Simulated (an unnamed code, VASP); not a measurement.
# Cross-check of SiS2 between VASP and the unnamed code, part 2 of 2

Wanted: the spread between two codes on one cell, functional and k mesh. Of the first pair: The structure shown is the start of the unnamed-code relaxation below; VASP solves that cell, so the two are compared at the walk's first step.

VASP 6.6.1 and the unnamed code.

So far: Starting point; the unnamed code: relaxation, PBEsol with D3(BJ); VASP: single point, PBEsol with D3(BJ), start cell, pair 1.

## Step 4: Comparison

Known differences besides the potentials themselves: the unnamed code cuts the interaction across the vacuum, VASP repeats the sheet with a dipole correction (LDIPOL); the cutoff is 420 eV in the unnamed code and 400 eV in VASP; the unnamed code makes its cores anew for this functional, VASP keeps those of its PBE data sets. Total energies have different zeros and are not compared.

Forces on 7 of the 12 atoms, those with the largest forces and the largest differences (eV/Å; atoms numbered as in POSCAR):

| atom | unnamed code x, y, z | VASP x, y, z |
| --- | --- | --- |
| S1 | -0.120, -0.059, -0.066 | -0.115, -0.056, -0.061 |
| S2 | 0.120, -0.059, -0.066 | 0.115, -0.056, -0.061 |
| S3 | 0.099, 0.014, -0.126 | 0.095, 0.015, -0.116 |
| S4 | -0.099, 0.014, -0.126 | -0.095, 0.015, -0.116 |
| S5 | -0.099, -0.014, 0.126 | -0.095, -0.015, 0.116 |
| S6 | 0.099, -0.014, 0.126 | 0.095, -0.015, 0.116 |
| S7 | -0.120, 0.059, 0.066 | -0.115, 0.056, 0.061 |

The forces differ by 4.5 meV/Å r.m.s., which is 6.0 % of the r.m.s. force of 0.074 eV/Å (both taken over all components). Where the cell holds vacuum, a pressure given here is an average over it and none of the material.

## Step 5: unnamed code: relaxation, PBEsol with D3(BJ)

This run makes the geometry at which the two programs are then compared.

The structure compared here is the end of the unnamed-code relaxation.

This is the run of step 2 again, met here at its other cell.

## Step 6: VASP: single point, PBEsol with D3(BJ), relaxed cell, pair 2

The same cell, functional, mesh and smearing now go to VASP, with its own data sets.

File INCAR:

```
SYSTEM = SiS2
PREC = Accurate
ENCUT = 400
EDIFF = 1E-06
NELM = 120
ISMEAR = -1
SIGMA = 0.02
LREAL = .FALSE.
ALGO = Normal
GGA = PS
IVDW = 12
NBANDS = 44
LORBIT = 11
LWAVE = .FALSE.
LCHARG = .FALSE.
ISIF = 2
LDIPOL = .TRUE.
IDIPOL = 3
DIPOL = 0.5 0.5 0.5
LVHAR = .TRUE.
LASPH = .TRUE.
GGA_COMPAT = .FALSE.
EFERMI = MIDGAP
NELMDL = -8
KPAR = 2
```

File POSCAR:

```
SiS2
1.0
    7.5351059240      0.0000000000      0.0000000000
    0.0000000000      5.7924279103      0.0000000000
    0.0000000000      0.0000000000     33.2000000000
S Si
8 4
Direct
    0.6343013665      0.0065079248      0.4521047701
    0.8656986335      0.5065079248      0.4521047701
    0.1152475118      0.9884982875      0.4593524641
    0.3847524882      0.4884982875      0.4593524641
    0.8847524882      0.8827619325      0.5406475359
    0.6152475118      0.3827619325      0.5406475359
    0.1343013665      0.3647522952      0.5478952299
    0.3656986335      0.8647522952      0.5478952299
    0.8644581590      0.8471403205      0.4767806159
    0.6355418410      0.3471403205      0.4767806159
    0.3644581590      0.5241198995      0.5232193841
    0.1355418410      0.0241198995      0.5232193841
```

File KPOINTS:

```
Automatic mesh
0
Gamma
2 4 1
0 0 0
```

Potentials, in the order of the species: S and Si (PBE family, release 64).

Launch:

```bash
$ mpirun -np 2 vasp_std
```

Numbers of over 12 decimals in the logs are rounded to 6 here.

The log of the run:

```text
[banner, memory and clock lines left out]
running    2 mpi-ranks, on    1 nodes
[...]
[... a notice as in an earlier step ...]

 LDA part: xc-table for (Slater+PW92), standard interpolation
 POSCAR, INCAR and KPOINTS ok, starting setup
[...]
entering main loop
       N       E                     dE             d eps       ncg     rms          rms(c)
DAV:   1     0.501496665809E+03    0.50150E+03   -0.16273E+04   576   0.793E+02
DAV:   2     0.407466786181E+02   -0.46075E+03   -0.44078E+03   816   0.180E+02
DAV:   3    -0.625697128367E+02   -0.10332E+03   -0.10255E+03   668   0.906E+01
DAV:   4    -0.676506749499E+02   -0.50810E+01   -0.50380E+01   680   0.256E+01
[...]
DAV:  26    -0.659254809037E+02   -0.78777E-05   -0.19570E-07   420   0.939E-04    0.164E-03
DAV:  27    -0.659254825301E+02   -0.16264E-05   -0.52416E-08   456   0.614E-04    0.500E-04
DAV:  28    -0.659254833789E+02   -0.84880E-06   -0.21699E-08   416   0.383E-04
   1 F= -.67683604E+02 E0= -.67683604E+02  d E =0.000000E+00
```

OUTCAR, selected parts (step 6):

```text
 Edisp (eV)   -1.75812

  Total      -0.13904    -0.06622    -0.18864     0.00000    -0.03922     0.00000
  in kB      -0.15374    -0.07322    -0.20857     0.00000    -0.04336     0.00000
  external pressure =       -0.15 kB  Pullay stress =        0.00 kB

 POSITION                                       TOTAL-FORCE (eV/Angst)
 -----------------------------------------------------------------------------------
      4.77953      0.03770     15.00988         0.003558      0.002394      0.007949
      6.52313      2.93391     15.00988        -0.003558      0.002394      0.007949
      0.86840      5.72581     15.25050        -0.000455      0.003426      0.009672
      2.89915      2.82959     15.25050         0.000455      0.003426      0.009672
      6.66670      5.11333     17.94950         0.000455     -0.003426     -0.009672
      4.63596      2.21712     17.94950        -0.000455     -0.003426     -0.009672
      1.01198      2.11280     18.19012         0.003558     -0.002394     -0.007949
      2.75558      5.00902     18.19012        -0.003558     -0.002394     -0.007949
      6.51378      4.90700     15.82912         0.002507      0.001015      0.001590
      4.78888      2.01079     15.82912        -0.002507      0.001015      0.001590
      2.74623      3.03593     17.37088         0.002507     -0.001015     -0.001590
      1.02132      0.13971     17.37088        -0.002507     -0.001015     -0.001590
 -----------------------------------------------------------------------------------
    total drift:                                0.000000     -0.000005     -0.000004

  FREE ENERGIE OF THE ION-ELECTRON SYSTEM (eV)
  ---------------------------------------------------
  free  energy   TOTEN  =       -67.6836035530 eV

  energy  without entropy=      -67.6836035530  energy(sigma->0) =      -67.68360355

[... 1 part as in an earlier step ...]

[... 2 further parts left out ...]
[key lines of the parts left out:]
E-fermi :  -3.1620
```

## Step 7: Comparison

Compared:

| quantity | unnamed code | VASP | difference |
| --- | --- | --- | --- |
| gap on the k mesh (eV) | 3.220 | 3.244 | -0.024 |

The largest component of a force difference here is 11 meV/Å. A gap on the mesh is an upper bound, since the band edges may lie between its points. Where the cell holds vacuum, a pressure given here is an average over it and none of the material.

## Step 8: Outcome

```
r.m.s. force difference (single point, PBEsol with D3(BJ), start cell, pair 1)           : 4.5 meV/Å
difference in gap on the k mesh (single point, PBEsol with D3(BJ), relaxed cell, pair 2) : -0.024 eV
```

What this shows: The r.m.s. force difference is 4.5 meV/Å (single point, PBEsol with D3(BJ), start cell, pair 1), within the 12 meV/Å picked in this series as the mark of a large difference. How closely two codes agree says nothing of how well the functional describes the real material.

[Lines on the potential files, build, host, timing and source positions are cut from VASP's logs without a mark.]

[Logs are printed without paths, hosts, clocks, repeated set-up lines and the standing remarks that a program may print on its own settings, such as how far it seeks lower states.]

[Hosts, paths, dates, database ids (printed as entryN), source tags and the programs' standing remarks are cut or masked in the printed files.]

[VASP runs that did not converge can be left out without a line of their own.]
